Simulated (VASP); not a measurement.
# LaMg3 (Pm-3m) in VASP: single point with PBEsol

Aim: the single point of LaMg3 with PBEsol.

All numbers are computed with VASP 6.6.1; they aren't measurements. Logs are shortened: lines on timing, memory, paths and dates and some standing lists are left out, and cuts for length are marked.

## Step 1: The cell of the first run

It takes space group Pm-3m (No. 221, cubic). The conventional cell has a = 4.826 Å, b = 4.826 Å, c = 4.826 Å, α = 90.00°, β = 90.00°, γ = 90.00°. La (site symmetry m-3m) has 12 Mg at 3.41 Å within 4.5 Å. Mg (site symmetry 4/mmm) has 4 La at 3.41 Å and 8 Mg at 3.41 Å within 4.5 Å.

## Step 2: Single point, PBEsol

The input, INCAR:

```
  PREC = Accurate
  ENCUT = 520
  EDIFF = 1E-6
  ISMEAR = 0
  SIGMA = 0.1
  LREAL = False
  LASPH = True
  NELM = 100
  ALGO = Normal
  ISIF = 2
  LWAVE = False
  LCHARG = False
  GGA = PS
  NBANDS = 16
```

The input, KPOINTS:

```
regular mesh
0
Gamma
  6 6 6
```

The input, POSCAR:

```
LaMg3
1.0
    4.8263130000      0.0000000000      0.0000000000
    0.0000000000      4.8263130000      0.0000000000
    0.0000000000      0.0000000000      4.8263130000
La Mg
1 3
Direct
    0.0000000000      0.0000000000      0.0000000000
    0.5000000000      0.5000000000      0.0000000000
    0.5000000000      0.0000000000      0.5000000000
    0.0000000000      0.5000000000      0.5000000000
```

Potentials or basis: VASP PAW PBE potentials, release 64 (La, Mg).

Command:

```bash
cat potpaw_PBE.64/La/POTCAR potpaw_PBE.64/Mg/POTCAR > POTCAR
mpirun -np 1 vasp_std > vasp.out
```

OUTCAR:

```text
PREC = Accurate
   ENCUT = 520
   EDIFF = 1E-6
   ISMEAR = 0
   LREAL = False
   LASPH = True
   NELM = 100
   ISIF = 2
   GGA = PS

 ion  position               nearest neighbor table
   1  0.000  0.000  0.000-   2 3.41   3 3.41   4 3.41   3 3.41   4 3.41   2 3.41   4 3.41   4 3.41
                             2 3.41   3 3.41   3 3.41   2 3.41
   2  0.500  0.500  0.000-   1 3.41   3 3.41   4 3.41   3 3.41   4 3.41   1 3.41   3 3.41   3 3.41
                             1 3.41   4 3.41   4 3.41   1 3.41
   3  0.500  0.000  0.500-   1 3.41   2 3.41   4 3.41   1 3.41   2 3.41   2 3.41   4 3.41   2 3.41
                             1 3.41   4 3.41   1 3.41   4 3.41
   4  0.000  0.500  0.500-   1 3.41   2 3.41   3 3.41   1 3.41   2 3.41   1 3.41   3 3.41   1 3.41
                             2 3.41   3 3.41   2 3.41   3 3.41

  LATTYP: Found a simple cubic cell.
 ALAT       =     4.8263130000

  Lattice vectors:

 A1 = (   4.8263130000,   0.0000000000,   0.0000000000)
 A2 = (   0.0000000000,   4.8263130000,   0.0000000000)
 A3 = (   0.0000000000,   0.0000000000,   4.8263130000)

Analysis of symmetry for initial positions (statically):
=====================================================================
 Subroutine PRICEL returns:
 Original cell was already a primitive cell.

 Routine SETGRP: Setting up the symmetry group for a
 simple cubic supercell.

 Subroutine GETGRP returns: Found 48 space group operations
 (whereof 48 operations were pure point group operations)
 out of a pool of 48 trial point group operations.

The static configuration has the point symmetry O_h .

Analysis of symmetry for dynamics (positions and initial velocities):
=====================================================================
 Subroutine PRICEL returns:
 Original cell was already a primitive cell.

 Routine SETGRP: Setting up the symmetry group for a
 simple cubic supercell.

 Subroutine GETGRP returns: Found 48 space group operations
 (whereof 48 operations were pure point group operations)
 out of a pool of 48 trial point group operations.

The dynamic configuration has the point symmetry O_h .

[... 86 lines left out ...]
   NGXF,Y,Z  is equivalent  to a cutoff of  24.80, 24.80, 24.80 a.u.
 SYSTEM =  unknown system
   PREC   = accura    normal or accurate (medium, high low for compatibility)
   ISTART =      0    job   : 0-new  1-cont  2-samecut
   ICHARG =      2    charge: 1-file 2-atom 10-const
   ISPIN  =      1    spin polarized calculation?
   LNONCOLLINEAR =      F non collinear calculations
   LSORBIT =      F    spin-orbit coupling
   LASPH  =      T    aspherical Exc in radial PAW
   ENCUT  =  520.0 eV  38.22 Ry    6.18 a.u.   8.97  8.97  8.97*2*pi/ulx,y,z
   NELM   =    100;   NELMIN=  2; NELMDL= -5     # of ELM steps
   EDIFF  = 0.1E-05   stopping-criterion for ELM
   LREAL  =      F    real-space projection
[... 7 lines left out ...]
   TEBEG  =    0.0;   TEEND  =   0.0 temperature during run
   PSTRESS=    0.0 pullay stress
   NELECT =      17.0000    total number of electrons
   NUPDOWN=      -1.0000    fix difference up-down
   EMIN   =  10.00;   EMAX   =-10.00  energy-range for DOS
   EFERMI =   0.00;   METHOD = LEGACY
   ISMEAR =     0;   SIGMA  =   0.10  broadening in eV -4-tet -1-fermi 0-gaus
   EFERMI_NEDOS =   21; number of points for ismear=-14 and -15
   IALGO  =     38    algorithm
   IMIX   =      4    mixing-type and parameters
     AMIX     =   0.40;   BMIX     =  1.00
     AMIX_MAG =   1.60;   BMIX_MAG =  1.00
  volume/ion in A,a.u.               =      28.11       189.66
  Fermi-wavevector in a.u.,A,eV,Ry     =   0.872186  1.648192 10.350060  0.760708
  Thomas-Fermi vector in A             =   1.991399
   LORBIT       =      0    0 simple, 1 ext, 2 COOP (PROOUT), +10 PAW based schemes
   GGA     = PS    functional components
   LHFCALC =     F    Hartree Fock is set to
   AEXX    =    0.0000 exact exchange contribution
   IVDW    =     0    specifies the selected vdW correction
   LEPSILON=     F    determine dielectric tensor
   LRPA    =     F    only Hartree local field effects (RPA)
 non-spin polarized calculation
 Gauss-broadening in eV      SIGMA  =   0.10
  energy-cutoff  :      520.00
  volume of cell :      112.42
 maximum number of plane-waves:      3068
 NGX is ok and might be reduce to    36
   NGX = 17   NGY = 17   NGZ = 17

 number of electron      16.9999996 magnetization

 Free energy of the ion-electron system (eV)
  ---------------------------------------------------
  ext. energy  EPLUGINS =         0.00000000
  ---------------------------------------------------
  free energy    TOTEN  =       -10.64944518 eV

  energy without entropy =      -10.62764869  energy(sigma->0) =      -10.63854693

 E-fermi :   3.7307     XC(G=0):  -8.7255

 val. band max:        3.6819088328   @ k =   0.5000   0.1667   0.0000
 cond. band min:       3.7311346772   @ k =   0.3333   0.0000   0.0000
 fundamental gap:      0.0492258444
 Fermi energy:         3.7307362973

 k-point     1 :       0.0000    0.0000    0.0000
  band No.  band energies     occupation
      1     -28.9931      2.00000
      2     -12.6741      2.00000
      3     -12.6741      2.00000
      4     -12.6741      2.00000
      5      -1.7210      2.00000
      6       2.6179      2.00000
[... 357 lines left out ...]
      3     -12.7403      2.00000
      4     -12.7403      2.00000
      5       1.5279      2.00000
      6       1.5279      2.00000
[... 8 lines left out ...]
     15       5.7298      0.00000
     16       5.7298      0.00000

------------------------ aborting loop because EDIFF is reached ----------------------------------------

  FORCE on cell =-STRESS in cart. coord.  units (eV):
  Direction    XX          YY          ZZ          XY          YZ          ZX
  --------------------------------------------------------------------------------------
  -------------------------------------------------------------------------------------
  Total       -0.8045727     -0.8045727     -0.8045727      0.0000000      0.0000000     -0.0000000
  in kB      -11.4664616    -11.4664616    -11.4664616      0.0000000      0.0000000     -0.0000000
  external PRESSURE =     -11.4664616 kB  Pullay stress =       0.0000000 kB

 VOLUME and BASIS-vectors are now :
 -----------------------------------------------------------------------------
  energy-cutoff  :      520.00
  volume of cell :      112.42
      direct lattice vectors                 reciprocal lattice vectors
     4.826313000  0.000000000  0.000000000     0.207197503  0.000000000  0.000000000
     0.000000000  4.826313000  0.000000000     0.000000000  0.207197503  0.000000000
     0.000000000  0.000000000  4.826313000     0.000000000  0.000000000  0.207197503

 POSITION                                       TOTAL-FORCE (eV/Angst)
 -----------------------------------------------------------------------------------
      0.00000      0.00000      0.00000         0.000000      0.000000      0.000000
      2.41316      2.41316      0.00000         0.000000      0.000000      0.000000
      2.41316      0.00000      2.41316         0.000000      0.000000      0.000000
      0.00000      2.41316      2.41316         0.000000      0.000000      0.000000
 -----------------------------------------------------------------------------------
    total drift:                                0.000000     -0.000000     -0.000000

  FREE ENERGIE OF THE ION-ELECTRON SYSTEM (eV)
  ---------------------------------------------------
  free  energy   TOTEN  =       -10.6494451797 eV

  energy  without entropy=      -10.6276486889  energy(sigma->0) =      -10.63854693
```

OSZICAR:

```text
N       E                     dE             d eps       ncg     rms          rms(c)
DAV:   1     0.125119846946E+03    0.12512E+03   -0.50680E+03   640   0.100E+03
DAV:   2     0.463683224792E+01   -0.12048E+03   -0.11442E+03   848   0.158E+02
DAV:   3    -0.102308859475E+02   -0.14868E+02   -0.14510E+02   936   0.839E+01
DAV:   4    -0.110460076322E+02   -0.81512E+00   -0.80363E+00  1208   0.173E+01
DAV:   5    -0.110657264989E+02   -0.19719E-01   -0.19686E-01   808   0.282E+00    0.283E+00
DAV:   6    -0.107029618636E+02    0.36276E+00   -0.13759E+00  1152   0.525E+00    0.152E+00
DAV:   7    -0.106573832148E+02    0.45579E-01   -0.11370E-01   888   0.144E+00    0.736E-01
DAV:   8    -0.106481627912E+02    0.92204E-02   -0.29637E-02  1072   0.122E+00    0.128E-01
DAV:   9    -0.106487853827E+02   -0.62259E-03   -0.54530E-03   856   0.398E-01    0.774E-02
DAV:  10    -0.106491148494E+02   -0.32947E-03   -0.10214E-03  1120   0.189E-01    0.588E-02
DAV:  11    -0.106493944111E+02   -0.27956E-03   -0.16732E-03   912   0.229E-01    0.248E-02
DAV:  12    -0.106494438322E+02   -0.49421E-04   -0.59608E-04  1144   0.138E-01    0.586E-03
DAV:  13    -0.106494451522E+02   -0.13200E-05   -0.25124E-05  1000   0.333E-02    0.257E-03
DAV:  14    -0.106494451797E+02   -0.27533E-07   -0.91382E-06  1096   0.195E-02
   1 F= -.10649445E+02 E0= -.10638547E+02  d E =-.217965E-01
```

stdout:

```text
POSCAR found type information on POSCAR LaMg
 POSCAR found :  2 types and       4 ions
 scaLAPACK will be used
 -----------------------------------------------------------------------------
|                                                                             |
|                                                                             |
|     You enforced a specific xc type in the INCAR file but a different       |
|     I HOPE YOU KNOW WHAT YOU ARE DOING!                                     |
|                                                                             |
 -----------------------------------------------------------------------------

 LDA part: xc-table for (Slater+PW92), standard interpolation
 POSCAR, INCAR and KPOINTS ok, starting setup
 FFT: planning ... GRIDC
 FFT: planning ... GRID_SOFT
 FFT: planning ... GRID
 WAVECAR not read
 entering main loop
```

Wall time 34 s (1 thread of Intel Xeon Platinum 8375C at 2.90GHz (Ice Lake), shared host); peak memory 0.23 GiB.

Results:

| Quantity | Value |
| --- | --- |
| Free energy | -10.6494 eV |
| Pressure | -1.1 GPa |
| Band gap on the k mesh | zero (an odd number of electrons rules out a gap without spin polarisation) |

Caveat: the PAW data sets were made with another functional, which shifts forces and pressure a little; spin-orbit coupling is left out, which moves the levels of the heavy elements.

The gap in the log of VASP goes by the Fermi energy; the results here count the filled bands.